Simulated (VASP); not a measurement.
# AlSi31H (a cell with a defect) in VASP: a series of runs

Runs on AlSi31H (a cell with a defect). Level: PBE. Tasks: single point.

Everything below comes from runs of VASP 6.6.1. Logs are shortened: lines on timing, memory, paths and dates and some standing lists are left out, and cuts for length are marked.

## 1. The cell of the first run

The cell holds a defect, 33 atoms: a = 9.474 Å, b = 9.474 Å, c = 9.474 Å, α = 109.47°, β = 109.47°, γ = 109.47°.

## 2. Single point, PBE, collinear spin

INCAR reads:

```
SYSTEM = AlSi31H
PREC     = Accurate       ! precision mode
ENCUT    = 400            ! plane-wave cutoff, eV
EDIFF    = 1E-6           ! SCF threshold, eV
ISMEAR   = 0              ! smearing method
SIGMA    = 0.01           ! smearing width, eV
LREAL    = Auto         
LASPH    = .TRUE.         ! aspherical terms in the spheres
NELM     = 200            ! most SCF steps
ALGO     = Normal         ! electronic algorithm
ISIF     = 2              ! what is computed and relaxed
LWAVE    = .FALSE.        ! write WAVECAR
LCHARG   = .FALSE.        ! write CHGCAR
ISPIN    = 2              ! spin polarisation
MAGMOM   = 0.01 0.01 0.01 0.01 0.01 0.01 0.02 0.01 0.01 0 0 0.01 0.01 0.01 0.01 0 0.01 0.02 0.01 0 0.01 0.01 0.02 0.02 0.01 0.01 0.01 0.01 0 0 0.01 0.01 0.01 ! initial moments
LORBIT   = 11             ! projections on sites
NUPDOWN  = 1.0            ! fixed moment
GGA      = PE             ! functional
NBANDS   = 90             ! bands
NELECT   = 129.0        
GGA_COMPAT= .FALSE.
```

KPOINTS reads:

```
Automatic mesh
0
Gamma
  1 1 1
  0.25 0.25 0.25
```

POSCAR reads:

```
AlSi31H
1.0
   -5.4697269700      5.4697269700      5.4697269700
    5.4697269700     -5.4697269700      5.4697269700
    5.4697269700      5.4697269700     -5.4697269700
Si Al H
31 1 1
Direct
    0.0012636629      0.0000500078      0.2518437252
    0.0012636629      0.2518437252      0.0000500078
   -0.0027012676      0.5000000000      0.7503920089
   -0.0027012676      0.7503920089      0.5000000000
    0.2518299325      0.0007269935      0.0007269935
    0.2494199377      0.2482062826      0.7481562748
    0.1889340049      0.5000000000      0.5000000000
    0.2494199377      0.7481562748      0.2482062826
    0.5012136551     -0.0000500078      0.7517937174
    0.5004588153      0.2376450812      0.5000000000
    0.5004588153      0.5000000000      0.2376450812
    0.5012136551      0.7517937174     -0.0000500078
    0.7511029391     -0.0007269935      0.5000000000
    0.7469067235      0.2496079911      0.2496079911
    0.7511029391      0.5000000000     -0.0007269935
    0.7628137341      0.7623549188      0.7623549188
   -0.0008181341      0.0001768841      0.5000000000
   -0.0117221181      0.2415418256      0.2415418256
   -0.0008181341      0.5000000000      0.0001768841
    0.0039243417      0.7525822913      0.7525822913
    0.2495842074     -0.0036130375      0.2487610065
    0.2495842074      0.2487610065     -0.0036130375
    0.2467360564      0.5000000000      0.7584581744
    0.2467360564      0.7584581744      0.5000000000
    0.4990049817     -0.0001768841     -0.0001768841
    0.5008232009      0.2476259560      0.7512389935
    0.5008232009      0.7512389935      0.2476259560
    0.7531972449      0.0036130375      0.7523740440
    0.7513420504      0.2474177087      0.5000000000
    0.7513420504      0.5000000000      0.2474177087
    0.7531972449      0.7523740440      0.0036130375
    0.5348594186      0.5000000000      0.5000000000
    0.3559090142      0.5000000000      0.5000000000
```

Potentials or basis: VASP PAW PBE potentials, release 64 (Si, Al, H).

On the command line:

```console
$ cat potpaw_PBE.64/Si/POTCAR potpaw_PBE.64/Al/POTCAR potpaw_PBE.64/H/POTCAR > POTCAR
$ mpirun -np 1 vasp_std > vasp.out
```

OUTCAR:

```text
SYSTEM = AlSi31H
   PREC = Accurate
   ENCUT = 400
   EDIFF = 1E-6
   ISMEAR = 0
   LREAL = Auto
   LASPH = .TRUE.
   NELM = 200
   ISIF = 2
   ISPIN = 2
   LORBIT = 11
   NUPDOWN = 1.0
   GGA = PE
   NELECT = 129.0

 ion  position               nearest neighbor table
   1  0.001  0.000  0.252-  31 2.35  17 2.36  18 2.36  21 2.37
   2  0.001  0.252  0.000-  28 2.35  19 2.36  18 2.36  22 2.37
   3  0.997  0.500  0.750-  23 2.34  19 2.36  20 2.37  29 2.37
   4  0.997  0.750  0.500-  24 2.34  17 2.36  30 2.37  20 2.37
   5  0.252  0.001  0.001-  25 2.35  20 2.35  22 2.37  21 2.37
   6  0.249  0.248  0.748-  22 2.35  17 2.36  23 2.36  26 2.37
[... 24 lines left out ...]
  31  0.753  0.752  0.004-  16 2.35   1 2.35  15 2.37  12 2.37
  32  0.535  0.500  0.500-  33 1.70  11 2.40  16 2.40  10 2.40
  33  0.356  0.500  0.500-   7 1.58  32 1.70

  LATTYP: Found a body centered cubic cell.
 ALAT       =    10.9394539400

  Lattice vectors:

 A1 = (  -5.4697269700,   5.4697269700,   5.4697269700)
 A2 = (   5.4697269700,  -5.4697269700,   5.4697269700)
 A3 = (   5.4697269700,   5.4697269700,  -5.4697269700)

Analysis of symmetry for initial positions (statically):
=====================================================================
 Subroutine PRICEL returns:
 Original cell was already a primitive cell.

 Routine SETGRP: Setting up the symmetry group for a
 body centered cubic supercell.

 Subroutine GETGRP returns: Found  6 space group operations
 (whereof  2 operations were pure point group operations)
 out of a pool of 48 trial point group operations.

The static configuration has the point symmetry C_1h.
 The point group associated with its full space group is C_3v.

Analysis of symmetry for dynamics (positions and initial velocities):
=====================================================================
 Subroutine PRICEL returns:
 Original cell was already a primitive cell.

 Routine SETGRP: Setting up the symmetry group for a
 body centered cubic supercell.

 Subroutine GETGRP returns: Found  6 space group operations
 (whereof  2 operations were pure point group operations)
 out of a pool of 48 trial point group operations.

The dynamic configuration has the point symmetry C_1h.
 The point group associated with its full space group is C_3v.

Analysis of structural, dynamic, and magnetic symmetry:
=====================================================================
 Subroutine PRICEL returns:
 Original cell was already a primitive cell.

 Routine SETGRP: Setting up the symmetry group for a
 body centered cubic supercell.

 Subroutine GETGRP returns: Found  6 space group operations
 (whereof  2 operations were pure point group operations)
 out of a pool of 48 trial point group operations.

The overall configuration has the point symmetry C_1h.
 The point group associated with its full space group is C_3v.

 Subroutine INISYM returns: Found  6 space group operations
 (whereof  2 operations are pure point group operations),
 and found     1 'primitive' translations

----------------------------------------------------------------------------------------

                                     Primitive cell

  volume of cell :     654.5713

  direct lattice vectors                    reciprocal lattice vectors
    -5.469726970  5.469726970  5.469726970     0.000000000  0.091412241  0.091412241
     5.469726970 -5.469726970  5.469726970     0.091412241  0.000000000  0.091412241
     5.469726970  5.469726970 -5.469726970     0.091412241  0.091412241  0.000000000

  length of vectors
     9.473845016  9.473845016  9.473845016     0.129276431  0.129276431  0.129276431

  position of ions in fractional coordinates (direct lattice)
     0.001263663  0.000050008  0.251843725
     0.001263663  0.251843725  0.000050008
     0.997298732  0.500000000  0.750392009
     0.997298732  0.750392009  0.500000000
     0.251829933  0.000726994  0.000726994
     0.249419938  0.248206283  0.748156275
[... 25 lines left out ...]
     0.534859419  0.500000000  0.500000000
     0.355909014  0.500000000  0.500000000

  ion indices of the primitive-cell ions
   primitive index   ion index
                 1           1
                 2           2
                 3           3
                 4           4
                 5           5
                 6           6
[... 25 lines left out ...]
                32          32
                33          33

----------------------------------------------------------------------------------------

 KPOINTS: Automatic mesh

Automatic generation of k-mesh.
 Grid dimensions read from file:
 generate k-points for:    1    1    1

 Generating k-lattice:

  Cartesian coordinates                     Fractional coordinates (reciprocal lattice)
     0.000000000  0.091412241  0.091412241     1.000000000  0.000000000  0.000000000
     0.091412241  0.000000000  0.091412241     0.000000000  1.000000000  0.000000000
     0.091412241  0.091412241  0.000000000     0.000000000  0.000000000  1.000000000

  Length of vectors
     0.129276431  0.129276431  0.129276431

  Shift w.r.t. Gamma in fractional coordinates (k-lattice)
     0.250000000  0.250000000  0.250000000

 Subroutine IBZKPT returns following result:
 ===========================================

 Found      1 irreducible k-points:

 Following reciprocal coordinates:
            Coordinates               Weight
  0.250000  0.250000  0.250000      2.000000
   k-points           NKPTS =      1   k-points in BZ     NKDIM =      1   number of bands    NBANDS=     90
   number of dos      NEDOS =    301   number of ions     NIONS =     33
   total plane-waves  NPLWV = 262144
   dimension x,y,z NGX =    64 NGY =   64 NGZ =   64
   dimension x,y,z NGXF=   128 NGYF=  128 NGZF=  128
   ions per type =              31   1   1
   NGX,Y,Z   is equivalent  to a cutoff of  11.23, 11.23, 11.23 a.u.
   NGXF,Y,Z  is equivalent  to a cutoff of  22.46, 22.46, 22.46 a.u.
 SYSTEM =  AlSi31H
   PREC   = accura    normal or accurate (medium, high low for compatibility)
   ISTART =      0    job   : 0-new  1-cont  2-samecut
   ICHARG =      2    charge: 1-file 2-atom 10-const
   ISPIN  =      2    spin polarized calculation?
   LNONCOLLINEAR =      F non collinear calculations
   LSORBIT =      F    spin-orbit coupling
   LASPH  =      T    aspherical Exc in radial PAW
   ENCUT  =  400.0 eV  29.40 Ry    5.42 a.u.  15.45 15.45 15.45*2*pi/ulx,y,z
   NELM   =    200;   NELMIN=  2; NELMDL= -5     # of ELM steps
   EDIFF  = 0.1E-05   stopping-criterion for ELM
   LREAL  =      T    real-space projection
   EDIFFG = 0.1E-04   stopping-criterion for IOM
   NSW    =      0    number of steps for IOM
   IBRION =     -1    ionic relax: 0-MD 1-quasi-New 2-CG
   NFREE  =      0    steps in history (QN), initial steepest desc. (CG)
   ISIF   =      2    stress and relaxation
   ISYM   =      2    0-nonsym 1-usesym 2-fastsym
   POTIM  = 0.5000    time-step for ionic-motion
   TEBEG  =    0.0;   TEEND  =   0.0 temperature during run
   PSTRESS=    0.0 pullay stress
   NELECT =     129.0000    total number of electrons
   NUPDOWN=       1.0000    fix difference up-down
   EMIN   =  10.00;   EMAX   =-10.00  energy-range for DOS
   EFERMI =   0.00;   METHOD = LEGACY
   ISMEAR =     0;   SIGMA  =   0.01  broadening in eV -4-tet -1-fermi 0-gaus
   EFERMI_NEDOS =   21; number of points for ismear=-14 and -15
   IALGO  =     38    algorithm
   IMIX   =      4    mixing-type and parameters
     AMIX     =   0.40;   BMIX     =  1.00
     AMIX_MAG =   1.60;   BMIX_MAG =  1.00
  volume/ion in A,a.u.               =      19.84       133.86
  Fermi-wavevector in a.u.,A,eV,Ry     =   0.952692  1.800326 12.348942  0.907622
  Thomas-Fermi vector in A             =   2.081278
   LORBIT       =     11    0 simple, 1 ext, 2 COOP (PROOUT), +10 PAW based schemes
   GGA     = PE    functional components
   LHFCALC =     F    Hartree Fock is set to
   AEXX    =    0.0000 exact exchange contribution
   IVDW    =     0    specifies the selected vdW correction
   LEPSILON=     F    determine dielectric tensor
   LRPA    =     F    only Hartree local field effects (RPA)
 spin polarized calculation
 Gauss-broadening in eV      SIGMA  =   0.01
  energy-cutoff  :      400.00
  volume of cell :      654.57
 maximum number of plane-waves:     11872
 NGX is ok and might be reduce to    64
   NGX = 31   NGY = 31   NGZ = 31

 number of electron     128.9999993 magnetization       0.9999663

 Free energy of the ion-electron system (eV)
  ---------------------------------------------------
  ext. energy  EPLUGINS =         0.00000000
  ---------------------------------------------------
  free energy    TOTEN  =      -164.91677448 eV

  energy without entropy =     -164.91677448  energy(sigma->0) =     -164.91677448

 E-fermi :   5.2733     XC(G=0):  -9.3418

 val. band max:        6.5364003409   @ k =   0.2500   0.2500   0.2500
 cond. band min:       6.8623519188   @ k =   0.2500   0.2500   0.2500
 fundamental gap:      0.3259515779
 Fermi energy:         6.6270807932

 spin component 1

 k-point     1 :       0.2500    0.2500    0.2500
  band No.  band energies     occupation
      1      -5.5918      1.00000
      2      -5.4938      1.00000
      3      -5.4938      1.00000
      4      -5.2747      1.00000
      5      -3.8232      1.00000
      6      -3.6611      1.00000
[... 68 lines left out ...]
     75       7.3248      0.00000
     76       7.3248      0.00000
 Fermi energy:         5.2732957445

 spin component 2

 k-point     1 :       0.2500    0.2500    0.2500
  band No.  band energies     occupation
      1      -5.5393      1.00000
      2      -5.4720      1.00000
      3      -5.4720      1.00000
      4      -5.2427      1.00000
      5      -3.7616      1.00000
      6      -3.6324      1.00000
[... 68 lines left out ...]
     75       7.3515      0.00000
     76       7.3515      0.00000
 [bands above 76 left out]

------------------------ aborting loop because EDIFF is reached ----------------------------------------

  FORCE on cell =-STRESS in cart. coord.  units (eV):
  Direction    XX          YY          ZZ          XY          YZ          ZX
  --------------------------------------------------------------------------------------
  -------------------------------------------------------------------------------------
  Total       17.9711772     17.9711772     17.9711772     -0.0836968      0.0836968     -0.0836968
  in kB       43.9875905     43.9875905     43.9875905     -0.2048625      0.2048625     -0.2048625
  external PRESSURE =      43.9875905 kB  Pullay stress =       0.0000000 kB

 VOLUME and BASIS-vectors are now :
 -----------------------------------------------------------------------------
  energy-cutoff  :      400.00
  volume of cell :      654.57
      direct lattice vectors                 reciprocal lattice vectors
    -5.469726970  5.469726970  5.469726970     0.000000000  0.091412241  0.091412241
     5.469726970 -5.469726970  5.469726970     0.091412241  0.000000000  0.091412241
     5.469726970  5.469726970 -5.469726970     0.091412241  0.091412241  0.000000000

 POSITION                                       TOTAL-FORCE (eV/Angst)
 -----------------------------------------------------------------------------------
      1.37088      1.38415     -1.37033        -0.000497      0.001938     -0.001265
      1.37088     -1.37033      1.38415        -0.000497     -0.001265      0.001938
      1.38435      6.82453      4.08538        -0.003734      0.000792      0.003734
      1.38435      4.08538      6.82453        -0.003734      0.003734      0.000792
     -1.36949      1.37744      1.37744        -0.002012      0.000583      0.000583
      4.08557      4.09885     -1.37033        -0.001938      0.000497     -0.001265
[... 25 lines left out ...]
      2.54419      2.92553      2.92553         0.017166     -0.017166     -0.017166
      3.52300      1.94673      1.94673        -0.003736      0.003736      0.003736
 -----------------------------------------------------------------------------------
    total drift:                                0.001854     -0.001855     -0.001855

  FREE ENERGIE OF THE ION-ELECTRON SYSTEM (eV)
  ---------------------------------------------------
  free  energy   TOTEN  =      -164.9167744819 eV

  energy  without entropy=     -164.9167744819  energy(sigma->0) =     -164.91677448

 total charge

# of ion       s       p       d       tot
------------------------------------------
    1        0.741   0.951   0.000   1.693
    2        0.741   0.951   0.000   1.693
    3        0.740   0.951   0.000   1.691
    4        0.740   0.951   0.000   1.691
    5        0.745   0.953   0.000   1.698
    6        0.741   0.951   0.000   1.693
[... 25 lines left out ...]
   32        0.430   0.426   0.000   0.856
   33        0.616   0.012   0.000   0.628
--------------------------------------------------
tot         24.067  30.059   0.000  54.126

 magnetization (x)

# of ion       s       p       d       tot
------------------------------------------
    1        0.003   0.002   0.000   0.004
    2        0.003   0.002   0.000   0.004
    3        0.001   0.001   0.000   0.003
    4        0.001   0.001   0.000   0.003
    5        0.005   0.001   0.000   0.006
    6        0.003   0.002   0.000   0.004
[... 25 lines left out ...]
   32        0.004   0.014   0.000   0.018
   33        0.003   0.001   0.000   0.004
--------------------------------------------------
tot          0.105   0.113   0.000   0.218
```

Wall time 9.7 min (1 thread of Intel Xeon 8259CL, shared host); peak memory 0.76 GiB.

Results:

```
Free energy                                           : -164.9168 eV
Largest force                                         : 0.030 eV/Å
Net moment                                            : 1.00 μB per cell
Site moments                                          : Si +0.00, +0.01, +0.06 (each value once); Al +0.02; H +0.00 μB
Valence electrons inside the program's atomic spheres : Si 1.69, 1.70, 1.73, 1.71 (each value once); Al 0.86; H 0.63
```

Forces in eV/Å, atoms in the order of the input:
```
Si   0.000  0.002 -0.001
Si   0.000 -0.001  0.002
Si  -0.004  0.001  0.004
Si  -0.004  0.004  0.001
Si  -0.002  0.001  0.001
Si  -0.002  0.000 -0.001
Si  -0.004  0.004  0.004
Si  -0.002 -0.001  0.000
Si   0.001  0.002  0.000
Si  -0.006  0.006 -0.003
Si  -0.006 -0.003  0.006
Si   0.001  0.000  0.002
Si  -0.001  0.001  0.002
Si  -0.001  0.004  0.004
Si  -0.001  0.002  0.001
Si   0.003  0.006  0.006
Si   0.001 -0.001 -0.001
Si   0.003 -0.002 -0.002
Si   0.001 -0.001 -0.001
Si   0.001  0.000  0.000
Si   0.002  0.000  0.001
Si   0.002  0.001  0.000
Si   0.002 -0.003 -0.002
Si   0.002 -0.002 -0.003
Si   0.001 -0.001 -0.001
Si   0.000 -0.002  0.001
Si   0.000  0.001 -0.002
Si  -0.001  0.000 -0.002
Si   0.000  0.000 -0.001
Si   0.000 -0.001  0.000
Si  -0.001 -0.002  0.000
Al   0.017 -0.017 -0.017
H   -0.004  0.004  0.004
```

Caveat: the k points lie up to 0.81 Å⁻¹ apart, too coarse for converged energies, forces and pressures; the cell carries a net charge on a neutralising background, which shifts energy and pressure; the cell is charged against a uniform background, so pressure and absolute levels hang on convention; the total moment is fixed, so each spin has its own Fermi level and the state may be an excited one.

(Continued in part 2 of 2.)
